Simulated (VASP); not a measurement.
## CsPbBr3: phonons from a supercell

Aim: the phonon dispersion and thermal properties of CsPbBr3. The start is a cell from a database of measured crystal structures.

Main program and level: VASP 6.6.1; LDA; plane waves and PAW (Pb, Cs_sv, Br).

**1. Starting point**

It takes space group Pm-3m (No. 221, cubic). Conventional cell: a = 5.870 Å, b = 5.870 Å, c = 5.870 Å, α = 90.00°, β = 90.00°, γ = 90.00°. Nearest to Pb lie 6 Br at 2.94 Å. Nearest to Cs lie 12 Br at 4.15 Å. Br has 2 Pb at 2.94 Å and 4 Cs at 4.15 Å nearest. Farther neighbours and most contacts between anions are not listed.

**2. Relax the host**

Cell and atoms are relaxed first, so that later runs start from this functional's own cell.

The input, INCAR:

```
SYSTEM = CsPbBr3
PREC = Accurate
ENCUT = 350
EDIFF = 1E-06
NELM = 120
ISMEAR = 0
SIGMA = 0.05
LREAL = .FALSE.
ALGO = Normal
GGA = CA
NBANDS = 23
LORBIT = 11
LWAVE = .FALSE.
LCHARG = .FALSE.
KPAR = 2
NCORE = 2
LASPH = .TRUE.
IBRION = 2
NSW = 40
ISIF = 3
EDIFFG = -0.02
POTIM = 0.4
```

The input, POSCAR:

```
CsPbBr3
1.0
    5.8700000000      0.0000000000      0.0000000000
    0.0000000000      5.8700000000      0.0000000000
    0.0000000000      0.0000000000      5.8700000000
Pb Cs Br
1 1 3
Direct
    0.5000000000      0.5000000000      0.5000000000
    0.0000000000      0.0000000000      0.0000000000
    0.5000000000      0.5000000000      0.0000000000
    0.5000000000      0.0000000000      0.5000000000
    0.0000000000      0.5000000000      0.5000000000
```

The input, KPOINTS:

```
Automatic mesh
0
Gamma
3 3 3
0 0 0
```

Potentials, in the order of the species: Pb, Cs_sv and Br (LDA family, release 64).

The run is started by

```bash
$ mpirun -np 4 vasp_std
```

Log:

```text
[banner, memory and clock lines left out]
running    4 mpi-ranks, on    1 nodes
 distrk:  each k-point on    2 cores,    2 groups
 distr:  one band on    2 cores,    1 groups

 POSCAR found type information on POSCAR PbCsBr
 POSCAR found :  3 types and       5 ions
 LDA part: xc-table for (Slater(with rela. corr.)+CA(PZ))
 , standard interpolation
 POSCAR, INCAR and KPOINTS ok, starting setup
 FFT: planning ... GRIDC
 FFT: planning ... GRID_SOFT
 FFT: planning ... GRID
 WAVECAR not read
 entering main loop
       N       E                     dE             d eps       ncg     rms          rms(c)
DAV:   1     0.192621635973E+03    0.19262E+03   -0.10606E+04   184   0.888E+02
DAV:   2     0.105716831316E+01   -0.19156E+03   -0.18480E+03   236   0.180E+02
DAV:   3    -0.182714075703E+02   -0.19329E+02   -0.19253E+02   240   0.655E+01
DAV:   4    -0.185399294794E+02   -0.26852E+00   -0.26844E+00   212   0.935E+00
DAV:   5    -0.185439813064E+02   -0.40518E-02   -0.40508E-02   240   0.111E+00    0.105E+01
DAV:   6    -0.180809648653E+02    0.46302E+00   -0.80628E-01   212   0.334E+00    0.614E+00
DAV:   7    -0.180222864474E+02    0.58678E-01   -0.39695E-01   219   0.230E+00    0.238E+00
DAV:   8    -0.180174347696E+02    0.48517E-02   -0.31038E-02   219   0.743E-01    0.124E+00
DAV:   9    -0.180165790573E+02    0.85571E-03   -0.46147E-03   219   0.278E-01    0.472E-01
DAV:  10    -0.180166021433E+02   -0.23086E-04   -0.28798E-04   219   0.930E-02    0.704E-02
DAV:  11    -0.180166019405E+02    0.20281E-06   -0.88733E-05   233   0.419E-02    0.382E-02
DAV:  12    -0.180165978945E+02    0.40460E-05   -0.26919E-05   226   0.215E-02    0.145E-02
DAV:  13    -0.180165978854E+02    0.90326E-08   -0.10711E-06   162   0.554E-03
   1 F= -.18016598E+02 E0= -.18016598E+02  d E =-.180166E+02
 curvature:   0.00 expect dE= 0.000E+00 dE for cont linesearch  0.000E+00
 trial: gam= 0.00000 g(F)=  0.000E+00 g(S)=  0.898E-01 ort = 0.000E+00 (trialstep = 0.100E+01)
 search vector abs. value=  0.898E-01
 bond charge predicted
       N       E                     dE             d eps       ncg     rms          rms(c)
DAV:   1    -0.184812759981E+02   -0.46468E+00   -0.76357E+00   205   0.130E+01    0.384E+00
DAV:   2    -0.181375179976E+02    0.34376E+00   -0.65993E-01   191   0.351E+00    0.115E+00
DAV:   3    -0.180844061541E+02    0.53112E-01   -0.18743E-01   191   0.180E+00    0.575E-01
DAV:   4    -0.180800653357E+02    0.43408E-02   -0.44246E-03   227   0.337E-01    0.418E-01
DAV:   5    -0.180784839823E+02    0.15814E-02   -0.42894E-03   205   0.278E-01    0.231E-01
DAV:   6    -0.180785063844E+02   -0.22402E-04   -0.25751E-04   212   0.607E-02    0.226E-01
DAV:   7    -0.180785240225E+02   -0.17638E-04   -0.59124E-05   219   0.305E-02    0.167E-01
DAV:   8    -0.180785374306E+02   -0.13408E-04   -0.90837E-05   219   0.433E-02    0.115E-01
DAV:   9    -0.180785143344E+02    0.23096E-04   -0.17322E-05   191   0.165E-02    0.683E-02
DAV:  10    -0.180785016848E+02    0.12650E-04   -0.22054E-05   205   0.176E-02    0.198E-02
DAV:  11    -0.180785013829E+02    0.30188E-06   -0.43013E-07   134   0.320E-03
   2 F= -.18078501E+02 E0= -.18078501E+02  d E =-.619035E-01
 trial-energy change:   -0.061903  1 .order   -0.060444   -0.089780   -0.031108
 step:   1.4366(harm=  1.5302)  dis= 0.00000  next Energy=   -18.085413 (dE=-0.688E-01)
 bond charge predicted
       N       E                     dE             d eps       ncg     rms          rms(c)
DAV:   1    -0.181638492517E+02   -0.85348E-01   -0.14690E+00   205   0.566E+00    0.170E+00
DAV:   2    -0.180979346886E+02    0.65915E-01   -0.12645E-01   198   0.154E+00    0.505E-01
DAV:   3    -0.180875471830E+02    0.10388E-01   -0.36273E-02   191   0.794E-01    0.276E-01
DAV:   4    -0.180867576525E+02    0.78953E-03   -0.80773E-04   227   0.145E-01    0.205E-01
DAV:   5    -0.180864376505E+02    0.32000E-03   -0.83182E-04   205   0.123E-01    0.103E-01
DAV:   6    -0.180864423318E+02   -0.46813E-05   -0.53608E-05   205   0.279E-02    0.999E-02
DAV:   7    -0.180864460857E+02   -0.37540E-05   -0.13850E-05   219   0.151E-02    0.685E-02
DAV:   8    -0.180864456423E+02    0.44347E-06   -0.13709E-05   219   0.172E-02    0.410E-02
DAV:   9    -0.180864428506E+02    0.27916E-05   -0.21923E-06   153   0.594E-03    0.242E-02
DAV:  10    -0.180864411223E+02    0.17283E-05   -0.39682E-06   198   0.760E-03    0.556E-03
DAV:  11    -0.180864411620E+02   -0.39654E-07   -0.73802E-08    92   0.142E-03
   3 F= -.18086441E+02 E0= -.18086441E+02  d E =-.698433E-01
 curvature:  -0.74 expect dE=-0.970E-04 dE for cont linesearch -0.970E-04
 trial: gam=-0.03672 g(F)=  0.180E-65 g(S)=  0.131E-03 ort = 0.343E-02 (trialstep = 0.109E+01)
 search vector abs. value=  0.191E-06
 reached required accuracy - stopping structural energy minimisation
```

Elapsed: 11 s, on 4 MPI ranks of AMD EPYC 7R43, shared host; peak memory 0.57 GiB; 42 s of CPU time.

The logs omit lines about the potential files and the build; timing stands in the text.

From OUTCAR (step 2):

```text
ion  position               nearest neighbor table
   1  0.500  0.500  0.500-   3 2.94   4 2.94   5 2.94   3 2.94   4 2.94   5 2.94
   2  0.000  0.000  0.000-
   3  0.500  0.500  0.000-   1 2.94   1 2.94
   4  0.500  0.000  0.500-   1 2.94   1 2.94
   5  0.000  0.500  0.500-   1 2.94   1 2.94

  LATTYP: Found a simple cubic cell.
 ALAT       =     5.8700000000

 Subroutine GETGRP returns: Found 48 space group operations
 (whereof 48 operations were pure point group operations)

The static configuration has the point symmetry O_h .

 Found      4 irreducible k-points:

   k-points           NKPTS =      4   k-points in BZ     NKDIM =      4   number of bands    NBANDS=     23

   dimension x,y,z NGX =    36 NGY =   36 NGZ =   36
   dimension x,y,z NGXF=    72 NGYF=   72 NGZF=   72

   ENCUT  =  350.0 eV  25.72 Ry    5.07 a.u.   8.95  8.95  8.95*2*pi/ulx,y,z

   NELECT =      34.0000    total number of electrons

 k-points in reciprocal lattice and weights: Automatic mesh
   0.00000000  0.00000000  0.00000000       0.037
   0.33333333  0.00000000  0.00000000       0.222
   0.33333333  0.33333333  0.00000000       0.444
   0.33333333  0.33333333  0.33333333       0.296

 average (electrostatic) potential at core
       1 -46.2096       2 -48.6769       3 -70.0955       4 -70.0955       5 -70.0955

 E-fermi :   0.3342

 k-point     1 :       0.0000    0.0000    0.0000
  band No.  band energies     occupation
    ...
     13      -1.0565      2.00000
     14      -1.0565      2.00000
     15      -0.9010      2.00000
     16      -0.9010      2.00000
     17      -0.9010      2.00000
     18       3.9193      0.00000
     19       4.9712      0.00000
     20       4.9712      0.00000
     21       5.8144      0.00000
     22       5.8144      0.00000
    ...

 k-point     2 :       0.3333    0.0000    0.0000
  band No.  band energies     occupation
    ...
     13      -1.1771      2.00000
     14      -1.1771      2.00000
     15      -1.0131      2.00000
     16      -1.0131      2.00000
     17      -0.6271      2.00000
     18       4.8611      0.00000
     19       5.0412      0.00000
     20       5.6593      0.00000
     21       5.7856      0.00000
     22       6.1843      0.00000
    ...

 k-point     3 :       0.3333    0.3333    0.0000
  band No.  band energies     occupation
    ...
     13      -1.2653      2.00000
     14      -1.1982      2.00000
     15      -1.0570      2.00000
     16      -0.6678      2.00000
     17      -0.2023      2.00000
     18       4.4289      0.00000
     19       4.5447      0.00000
     20       5.7121      0.00000
     21       6.1895      0.00000
     22       6.3585      0.00000
    ...

  Total       -0.0751737     -0.0751737     -0.0751737      0.0000000     -0.0000000      0.0000000
  in kB       -0.6362450     -0.6362450     -0.6362450      0.0000000     -0.0000000      0.0000000
  external PRESSURE =      -0.6362450 kB  Pullay stress =       0.0000000 kB

  energy-cutoff  :      350.00
  volume of cell :      189.30
      direct lattice vectors                 reciprocal lattice vectors
     5.741834688 -0.000000000 -0.000000000     0.174160361  0.000000000 -0.000000000
    -0.000000000  5.741834688 -0.000000000     0.000000000  0.174160361 -0.000000000
     0.000000000  0.000000000  5.741834688     0.000000000  0.000000000  0.174160361

 POSITION                                       TOTAL-FORCE (eV/Angst)
 -----------------------------------------------------------------------------------
      2.87092      2.87092      2.87092         0.000000     -0.000000      0.000000
      0.00000      0.00000      0.00000         0.000000      0.000000      0.000000
      2.87092      2.87092     -0.00000         0.000000     -0.000000      0.000000
      2.87092     -0.00000      2.87092         0.000000      0.000000      0.000000
     -0.00000      2.87092      2.87092        -0.000000      0.000000      0.000000
 -----------------------------------------------------------------------------------
    total drift:                                0.000000      0.000000      0.000000

  FREE ENERGIE OF THE ION-ELECTRON SYSTEM (eV)
  ---------------------------------------------------
  free  energy   TOTEN  =       -18.0864411620 eV

  energy  without entropy=      -18.0864411620  energy(sigma->0) =      -18.08644116

 reached required accuracy - stopping structural energy minimisation

 total charge
# of ion       s       p       d       tot
------------------------------------------
    1        1.818   1.090   0.162   3.070
    2        1.835   4.684   0.015   6.535
    3        1.617   3.233   0.011   4.860
    4        1.617   3.233   0.011   4.860
    5        1.617   3.233   0.011   4.860
--------------------------------------------------
tot          8.503  15.473   0.210  24.187

[... 1 further part left out ...]
```

The gap is read on the k-mesh alone, so it is an upper bound where the band edges lie off the mesh. The data set Pb keeps the semicore shell frozen, which is cheaper and a little less accurate. The run keeps the 48 symmetry operations of its start, so it cannot find a distortion of lower symmetry.

Step by step:

| step | energy less that of the first step (eV) | largest force (eV/Å) | pressure (GPa) | volume (Å³) |
| --- | --- | --- | --- | --- |
| 1 | 0.0000 | 0.0000 | -1.56 | 202.26 |
| 2 | -0.0619 | 0.0000 | -0.57 | 193.18 |
| 3 | -0.0698 | 0.0000 | -0.06 | 189.30 |

```
conventional cell, symmetrised  before  after  change
                         a (Å)   5.870  5.742  -2.2 %
                         b (Å)   5.870  5.742  -2.2 %
                         c (Å)   5.870  5.742  -2.2 %
              volume (Å³/atom)   40.45  37.86  -6.4 %
```

The relaxed structure:

```
Pb Cs Br
1.0
     5.74183    0.00000    0.00000
     0.00000    5.74183    0.00000
     0.00000    0.00000    5.74183
Pb Cs Br
1 1 3
Direct
  0.50000 0.50000 0.50000
  0.00000 0.00000 0.00000
  0.50000 0.50000 0.00000
  0.50000 0.00000 0.50000
  0.00000 0.50000 0.50000
```

A gap read on the k-mesh alone can miss the band edges.

This step gave:

```
electronic cycles              : 35
electrons                      : 34
free energy (TOTEN)            : -18.09 eV
Fermi energy                   : 0.3342 eV
pressure                       : -0.06362 GPa
metallic                       : no
gap on the k-mesh              : 3.847 eV
least direct gap on the k-mesh : 3.905 eV
```

The run ended after 3 ionic steps, 0.070 eV below its first step, once forces and stress met EDIFFG = -0.02.

(Continued in part 2 of 6.)

[Lines on the potential files, build, host, timing and source positions are cut from VASP's logs without a mark.]

[Logs are printed without paths, hosts, clocks, repeated set-up lines and the standing remarks that a program may print on its own settings, such as how far it seeks lower states.]

[Hosts, paths, dates, database ids (printed as entryN), source tags and the programs' standing remarks are cut or masked in the printed files.]

[Runs that stopped without an error message from VASP are left out.]
